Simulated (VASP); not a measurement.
# ZrVSi (P4/nmm) in VASP: notebook

The runs below take ZrVSi through single point, with PBEsol.

Program: VASP 6.6.1. These are calculated values, not measurements. Logs are shortened: lines on timing, memory, paths and dates and some standing lists are left out, and cuts for length are marked.

**1. The cell of the first run**

It takes space group P4/nmm (No. 129, tetragonal). The conventional cell has a = 3.572 Å, b = 3.572 Å, c = 7.043 Å, α = 90.00°, β = 90.00°, γ = 90.00°. Within 3.6 Å of Zr (site symmetry 4mm) lie 5 Si at 2.65 to 2.77 Å and 4 V at 3.10 Å and 8 Zr at 3.20 to 3.57 Å. Within 3.3 Å of V (site symmetry -4m2) lie 4 Si at 2.49 Å and 4 V at 2.53 Å and 4 Zr at 3.10 Å. Si (site symmetry 4mm) has 4 V at 2.49 Å and 5 Zr at 2.65 to 2.77 Å within 3.3 Å.

**2. Single point, PBEsol (14.97 Å³/atom)**

Input file INCAR:

```
SYSTEM = ZrVSi
PREC = Accurate ; ENCUT = 520
EDIFF = 1E-6 ; ISMEAR = 0
SIGMA = 0.1 ; LREAL = .False.
LASPH = .True. ; NELM = 100
ALGO = Fast ; ISIF = 2
LWAVE = .False. ; LCHARG = .False.
GGA = PS ; NBANDS = 38
```

Input file KPOINTS:

```
regular mesh
0
Gamma
  10 10 6
  0 0 0
```

Input file POSCAR:

```
ZrVSi
1.0
    3.5715244692      0.0000000000      0.0000000000
    0.0000000000      3.5715244692      0.0000000000
    0.0000000000      0.0000000000      7.0430004235
Zr V Si
2 2 2
Direct
    0.5000000000      0.0000000000      0.6399545048
    0.0000000000      0.5000000000      0.3600454952
    0.0000000000      0.0000000000      0.0000000000
    0.5000000000      0.5000000000      0.0000000000
    0.5000000000      0.0000000000      0.2472658308
    0.0000000000      0.5000000000      0.7527341692
```

Potentials or basis: VASP PAW PBE potentials, release 64 (Zr_sv, V_sv, Si).

Run with:

```console
$ cat potpaw_PBE.64/Zr_sv/POTCAR potpaw_PBE.64/V_sv/POTCAR potpaw_PBE.64/Si/POTCAR > POTCAR
$ mpirun -np 1 vasp_std > vasp.out
```

OUTCAR:

```text
SYSTEM = ZrVSi
   PREC = Accurate
   ENCUT = 520
   EDIFF = 1E-6
   ISMEAR = 0
   LREAL = .False.
   LASPH = .True.
   NELM = 100
   ISIF = 2
   GGA = PS

 ion  position               nearest neighbor table
   1  0.500  0.000  0.640-   6 2.65   6 2.65   6 2.65   6 2.65   5 2.77   3 3.10   3 3.10   4 3.10
                             4 3.10   2 3.20   2 3.20   2 3.20   2 3.20
   2  0.000  0.500  0.360-   5 2.65   5 2.65   5 2.65   5 2.65   6 2.77   3 3.10   4 3.10   4 3.10
                             3 3.10   1 3.20   1 3.20   1 3.20   1 3.20
   3  0.000  0.000  0.000-   5 2.49   6 2.49   6 2.49   5 2.49   4 2.53   4 2.53   4 2.53   4 2.53
                             1 3.10   2 3.10   2 3.10   1 3.10
   4  0.500  0.500  0.000-   5 2.49   6 2.49   5 2.49   6 2.49   3 2.53   3 2.53   3 2.53   3 2.53
                             2 3.10   1 3.10   2 3.10   1 3.10
   5  0.500  0.000  0.247-   3 2.49   4 2.49   4 2.49   3 2.49   2 2.65   2 2.65   2 2.65   2 2.65
                             1 2.77
   6  0.000  0.500  0.753-   3 2.49   4 2.49   3 2.49   4 2.49   1 2.65   1 2.65   1 2.65   1 2.65
                             2 2.77

  LATTYP: Found a simple tetragonal cell.
 ALAT       =     3.5715244692
 C/A-ratio  =     1.9719871680

  Lattice vectors:

 A1 = (   3.5715244692,   0.0000000000,   0.0000000000)
 A2 = (   0.0000000000,   3.5715244692,   0.0000000000)
 A3 = (   0.0000000000,   0.0000000000,   7.0430004235)

Analysis of symmetry for initial positions (statically):
=====================================================================
 Subroutine PRICEL returns:
 Original cell was already a primitive cell.

 Routine SETGRP: Setting up the symmetry group for a
 simple tetragonal supercell.

 Subroutine GETGRP returns: Found 16 space group operations
 (whereof  8 operations were pure point group operations)
 out of a pool of 16 trial point group operations.

The static configuration has the point symmetry D_2d.
 The point group associated with its full space group is D_4h.

Analysis of symmetry for dynamics (positions and initial velocities):
=====================================================================
 Subroutine PRICEL returns:
 Original cell was already a primitive cell.

 Routine SETGRP: Setting up the symmetry group for a
 simple tetragonal supercell.

 Subroutine GETGRP returns: Found 16 space group operations
 (whereof  8 operations were pure point group operations)
 out of a pool of 16 trial point group operations.
[... 113 lines left out ...]
   NSW    =      0    number of steps for IOM
   IBRION =     -1    ionic relax: 0-MD 1-quasi-New 2-CG
   NFREE  =      0    steps in history (QN), initial steepest desc. (CG)
   ISIF   =      2    stress and relaxation
   ISYM   =      2    0-nonsym 1-usesym 2-fastsym
   POTIM  = 0.5000    time-step for ionic-motion
   TEBEG  =    0.0;   TEEND  =   0.0 temperature during run
   PSTRESS=    0.0 pullay stress
   NELECT =      58.0000    total number of electrons
   NUPDOWN=      -1.0000    fix difference up-down
   EMIN   =  10.00;   EMAX   =-10.00  energy-range for DOS
   EFERMI =   0.00;   METHOD = LEGACY
   ISMEAR =     0;   SIGMA  =   0.10  broadening in eV -4-tet -1-fermi 0-gaus
   EFERMI_NEDOS =   21; number of points for ismear=-14 and -15
   IALGO  =     68    algorithm
   IMIX   =      4    mixing-type and parameters
     AMIX     =   0.40;   BMIX     =  1.00
     AMIX_MAG =   1.60;   BMIX_MAG =  1.00
  volume/ion in A,a.u.               =      14.97       101.04
  Fermi-wavevector in a.u.,A,eV,Ry     =   1.414911  2.673794 27.238504  2.001974
  Thomas-Fermi vector in A             =   2.536404
   LORBIT       =      0    0 simple, 1 ext, 2 COOP (PROOUT), +10 PAW based schemes
   GGA     = PS    functional components
   LHFCALC =     F    Hartree Fock is set to
   AEXX    =    0.0000 exact exchange contribution
   IVDW    =     0    specifies the selected vdW correction
   LEPSILON=     F    determine dielectric tensor
   LRPA    =     F    only Hartree local field effects (RPA)
 non-spin polarized calculation
 RMM-DIIS sequential band-by-band and
 Gauss-broadening in eV      SIGMA  =   0.10
  energy-cutoff  :      520.00
  volume of cell :       89.84
 maximum number of plane-waves:      2440
 NGX is ok and might be reduce to    28
   NGX = 13   NGY = 13   NGZ = 27

 number of electron      57.9999998 magnetization

 Free energy of the ion-electron system (eV)
  ---------------------------------------------------
  ext. energy  EPLUGINS =         0.00000000
  ---------------------------------------------------
  free energy    TOTEN  =       -53.56953120 eV

  energy without entropy =      -53.55624868  energy(sigma->0) =      -53.56288994

 E-fermi :  10.5046     XC(G=0): -12.3262

 val. band max:       10.4931513020   @ k =   0.3000   0.1000   0.3333
 cond. band min:      10.5048517728   @ k =   0.1000   0.1000   0.0000
 fundamental gap:      0.0117004708
 Fermi energy:        10.5046094834

 k-point     1 :       0.0000    0.0000    0.0000
  band No.  band energies     occupation
      1     -53.1010      2.00000
      2     -52.8675      2.00000
      3     -37.4067      2.00000
      4     -37.3074      2.00000
      5     -27.3099      2.00000
      6     -27.3099      2.00000
[... 973 lines left out ...]
     37      13.3181      0.00000
     38      13.7640      0.00000

 [... further k-points ...]

------------------------ aborting loop because EDIFF is reached ----------------------------------------

  FORCE on cell =-STRESS in cart. coord.  units (eV):
  Direction    XX          YY          ZZ          XY          YZ          ZX
  --------------------------------------------------------------------------------------
  -------------------------------------------------------------------------------------
  Total        6.6442842      6.6442842      6.6416585      0.0000000      0.0000000     -0.0000000
  in kB      118.4933037    118.4933037    118.4464776      0.0000000      0.0000000     -0.0000000
  external PRESSURE =     118.4776950 kB  Pullay stress =       0.0000000 kB

 VOLUME and BASIS-vectors are now :
 -----------------------------------------------------------------------------
  energy-cutoff  :      520.00
  volume of cell :       89.84
      direct lattice vectors                 reciprocal lattice vectors
     3.571524469  0.000000000  0.000000000     0.279992482  0.000000000  0.000000000
     0.000000000  3.571524469  0.000000000     0.000000000  0.279992482  0.000000000
     0.000000000  0.000000000  7.043000423     0.000000000  0.000000000  0.141984941

 POSITION                                       TOTAL-FORCE (eV/Angst)
 -----------------------------------------------------------------------------------
      1.78576      0.00000      4.50720         0.000000     -0.000000     -0.003558
      0.00000      1.78576      2.53580         0.000000      0.000000      0.003558
      0.00000      0.00000      0.00000         0.000000      0.000000      0.000000
      1.78576      1.78576      0.00000         0.000000     -0.000000      0.000000
      1.78576      0.00000      1.74149         0.000000     -0.000000      0.000888
      0.00000      1.78576      5.30151         0.000000      0.000000     -0.000888
 -----------------------------------------------------------------------------------
    total drift:                                0.000000      0.000000      0.000000

  FREE ENERGIE OF THE ION-ELECTRON SYSTEM (eV)
  ---------------------------------------------------
  free  energy   TOTEN  =       -53.5695311961 eV

  energy  without entropy=      -53.5562486778  energy(sigma->0) =      -53.56288994
```

stdout:

```text
POSCAR found type information on POSCAR ZrV Si
 POSCAR found :  3 types and       6 ions
 scaLAPACK will be used
 -----------------------------------------------------------------------------
|                                                                             |
|                                                                             |
|     You enforced a specific xc type in the INCAR file but a different       |
[... 18 lines left out ...]
WARNING in EDDRMM: call to ZHEGV failed, returncode =   8  4     34
WARNING in EDDRMM: call to ZHEGV failed, returncode =   8  4     18
WARNING in EDDRMM: call to ZHEGV failed, returncode =   8  4     36
WARNING in EDDRMM: call to ZHEGV failed, returncode =   8  4     18
WARNING in EDDRMM: call to ZHEGV failed, returncode =   8  4     18
WARNING in EDDRMM: call to ZHEGV failed, returncode =   6  3     27
WARNING in EDDRMM: call to ZHEGV failed, returncode =   8  4     17
```

Run time: 4.5 min. Hardware: 1 thread of Intel Xeon 6975P-C (Granite Rapids), shared host; peak memory 0.37 GiB.

Results:

* Free energy: -53.5695 eV
* Pressure: 11.8 GPa
* Largest force: 0.004 eV/Å
* Band gap on the k mesh: zero (bands 29 and 30 overlap by 1.27 eV)

Forces on the atoms (eV/Å):
```
Zr   0.000  0.000 -0.004
Zr   0.000  0.000  0.004
V    0.000  0.000  0.000
V    0.000  0.000  0.000
Si   0.000  0.000  0.001
Si   0.000  0.000 -0.001
```

Caveat: the cell stands under pressure; the PAW data sets were made with another functional, which shifts forces and pressure a little.

**3. Single point, PBEsol (15.45 Å³/atom)**

This run uses another cell than the first one, of 15.45 Å³/atom.

Input file INCAR:

```
PREC = Accurate
ENCUT = 520
EDIFF = 1E-6
ISMEAR = 0
SIGMA = 0.1
LREAL = F
LASPH = T
NELM = 80
ALGO = Fast
ISIF = 2
LWAVE = F
LCHARG = F
GGA = PS
NBANDS = 38
```

Input file KPOINTS:

```
regular mesh
0
Gamma
  10 10 6
```

Input file POSCAR:

```
ZrVSi
1.0
    3.6107047825      0.0000000000      0.0000000000
    0.0000000000      3.6107047825      0.0000000000
    0.0000000000      0.0000000000      7.1109052612
Zr V Si
2 2 2
Direct
    0.5000000000      0.0000000000      0.6404284026
    0.0000000000      0.5000000000      0.3595715974
    0.0000000000      0.0000000000      0.0000000000
    0.5000000000      0.5000000000      0.0000000000
    0.5000000000      0.0000000000      0.2464038917
    0.0000000000      0.5000000000      0.7535961083
```

Potentials or basis: VASP PAW PBE potentials, release 64 (Zr_sv, V_sv, Si).

Run with:

```console
$ cat potpaw_PBE.64/Zr_sv/POTCAR potpaw_PBE.64/V_sv/POTCAR potpaw_PBE.64/Si/POTCAR > POTCAR
$ mpirun -np 1 vasp_std > vasp.out
```

OUTCAR:

```text
PREC = Accurate
   ENCUT = 520
   EDIFF = 1E-6
   ISMEAR = 0
   LREAL = F
   LASPH = T
   NELM = 80
   ISIF = 2
   GGA = PS

 ion  position               nearest neighbor table
   1  0.500  0.000  0.640-   6 2.68   6 2.68   6 2.68   6 2.68   5 2.80   3 3.13   3 3.13   4 3.13
                             4 3.13   2 3.24   2 3.24   2 3.24   2 3.24
   2  0.000  0.500  0.360-   5 2.68   5 2.68   5 2.68   5 2.68   6 2.80   3 3.13   4 3.13   4 3.13
                             3 3.13   1 3.24   1 3.24   1 3.24   1 3.24
   3  0.000  0.000  0.000-   5 2.52   6 2.52   6 2.52   5 2.52   4 2.55   4 2.55   4 2.55   4 2.55
                             1 3.13   2 3.13   2 3.13   1 3.13
   4  0.500  0.500  0.000-   5 2.52   6 2.52   5 2.52   6 2.52   3 2.55   3 2.55   3 2.55   3 2.55
                             2 3.13   1 3.13   2 3.13   1 3.13
   5  0.500  0.000  0.246-   3 2.52   4 2.52   4 2.52   3 2.52   2 2.68   2 2.68   2 2.68   2 2.68
                             1 2.80
   6  0.000  0.500  0.754-   3 2.52   4 2.52   3 2.52   4 2.52   1 2.68   1 2.68   1 2.68   1 2.68
                             2 2.80

  LATTYP: Found a simple tetragonal cell.
 ALAT       =     3.6107047825
 C/A-ratio  =     1.9693953645

  Lattice vectors:

 A1 = (   3.6107047825,   0.0000000000,   0.0000000000)
[... 194 lines left out ...]
 Fermi energy:        10.1265648692

 k-point     1 :       0.0000    0.0000    0.0000
  band No.  band energies     occupation
      1     -53.5222      2.00000
      2     -53.3157      2.00000
      3     -37.9088      2.00000
      4     -37.8234      2.00000
      5     -27.7033      2.00000
      6     -27.7033      2.00000
[... 973 lines left out ...]
     37      12.8361      0.00000
     38      13.2312      0.00000

 [... further k-points ...]

------------------------ aborting loop because EDIFF is reached ----------------------------------------

  FORCE on cell =-STRESS in cart. coord.  units (eV):
  Direction    XX          YY          ZZ          XY          YZ          ZX
  --------------------------------------------------------------------------------------
  -------------------------------------------------------------------------------------
  Total        3.2363442      3.2363442      3.2195607      0.0000000      0.0000000      0.0000000
  in kB       55.9314952     55.9314952     55.6414378      0.0000000      0.0000000      0.0000000
  external PRESSURE =      55.8348094 kB  Pullay stress =       0.0000000 kB

 VOLUME and BASIS-vectors are now :
 -----------------------------------------------------------------------------
  energy-cutoff  :      520.00
  volume of cell :       92.71
      direct lattice vectors                 reciprocal lattice vectors
     3.610704783  0.000000000  0.000000000     0.276954240  0.000000000  0.000000000
     0.000000000  3.610704783  0.000000000     0.000000000  0.276954240  0.000000000
     0.000000000  0.000000000  7.110905261     0.000000000  0.000000000  0.140629071

 POSITION                                       TOTAL-FORCE (eV/Angst)
 -----------------------------------------------------------------------------------
      1.80535      0.00000      4.55403         0.000000      0.000000     -0.004048
      0.00000      1.80535      2.55688        -0.000000     -0.000000      0.004048
      0.00000      0.00000      0.00000         0.000000     -0.000000      0.000000
      1.80535      1.80535      0.00000        -0.000000     -0.000000      0.000000
      1.80535      0.00000      1.75215         0.000000     -0.000000      0.002491
      0.00000      1.80535      5.35875         0.000000      0.000000     -0.002491
 -----------------------------------------------------------------------------------
    total drift:                                0.000000      0.000000     -0.000000

  FREE ENERGIE OF THE ION-ELECTRON SYSTEM (eV)
  ---------------------------------------------------
  free  energy   TOTEN  =       -53.7252332557 eV

  energy  without entropy=      -53.7114737009  energy(sigma->0) =      -53.71835348
```

It took 3.7 min on 1 thread of Intel Xeon 6975P-C (Granite Rapids), shared host; peak memory 0.38 GiB.

Results:

| Quantity | Value |
| --- | --- |
| Free energy | -53.7252 eV |
| Pressure | 5.6 GPa |
| Largest force | 0.004 eV/Å |
| Band gap on the k mesh | zero (bands 29 and 30 overlap by 1.26 eV) |

Forces on the atoms (eV/Å):
```
Zr   0.000  0.000 -0.004
Zr   0.000  0.000  0.004
V    0.000  0.000  0.000
V    0.000  0.000  0.000
Si   0.000  0.000  0.002
Si   0.000  0.000 -0.002
```

Caveat: the cell stands under pressure; the PAW data sets were made with another functional, which shifts forces and pressure a little.
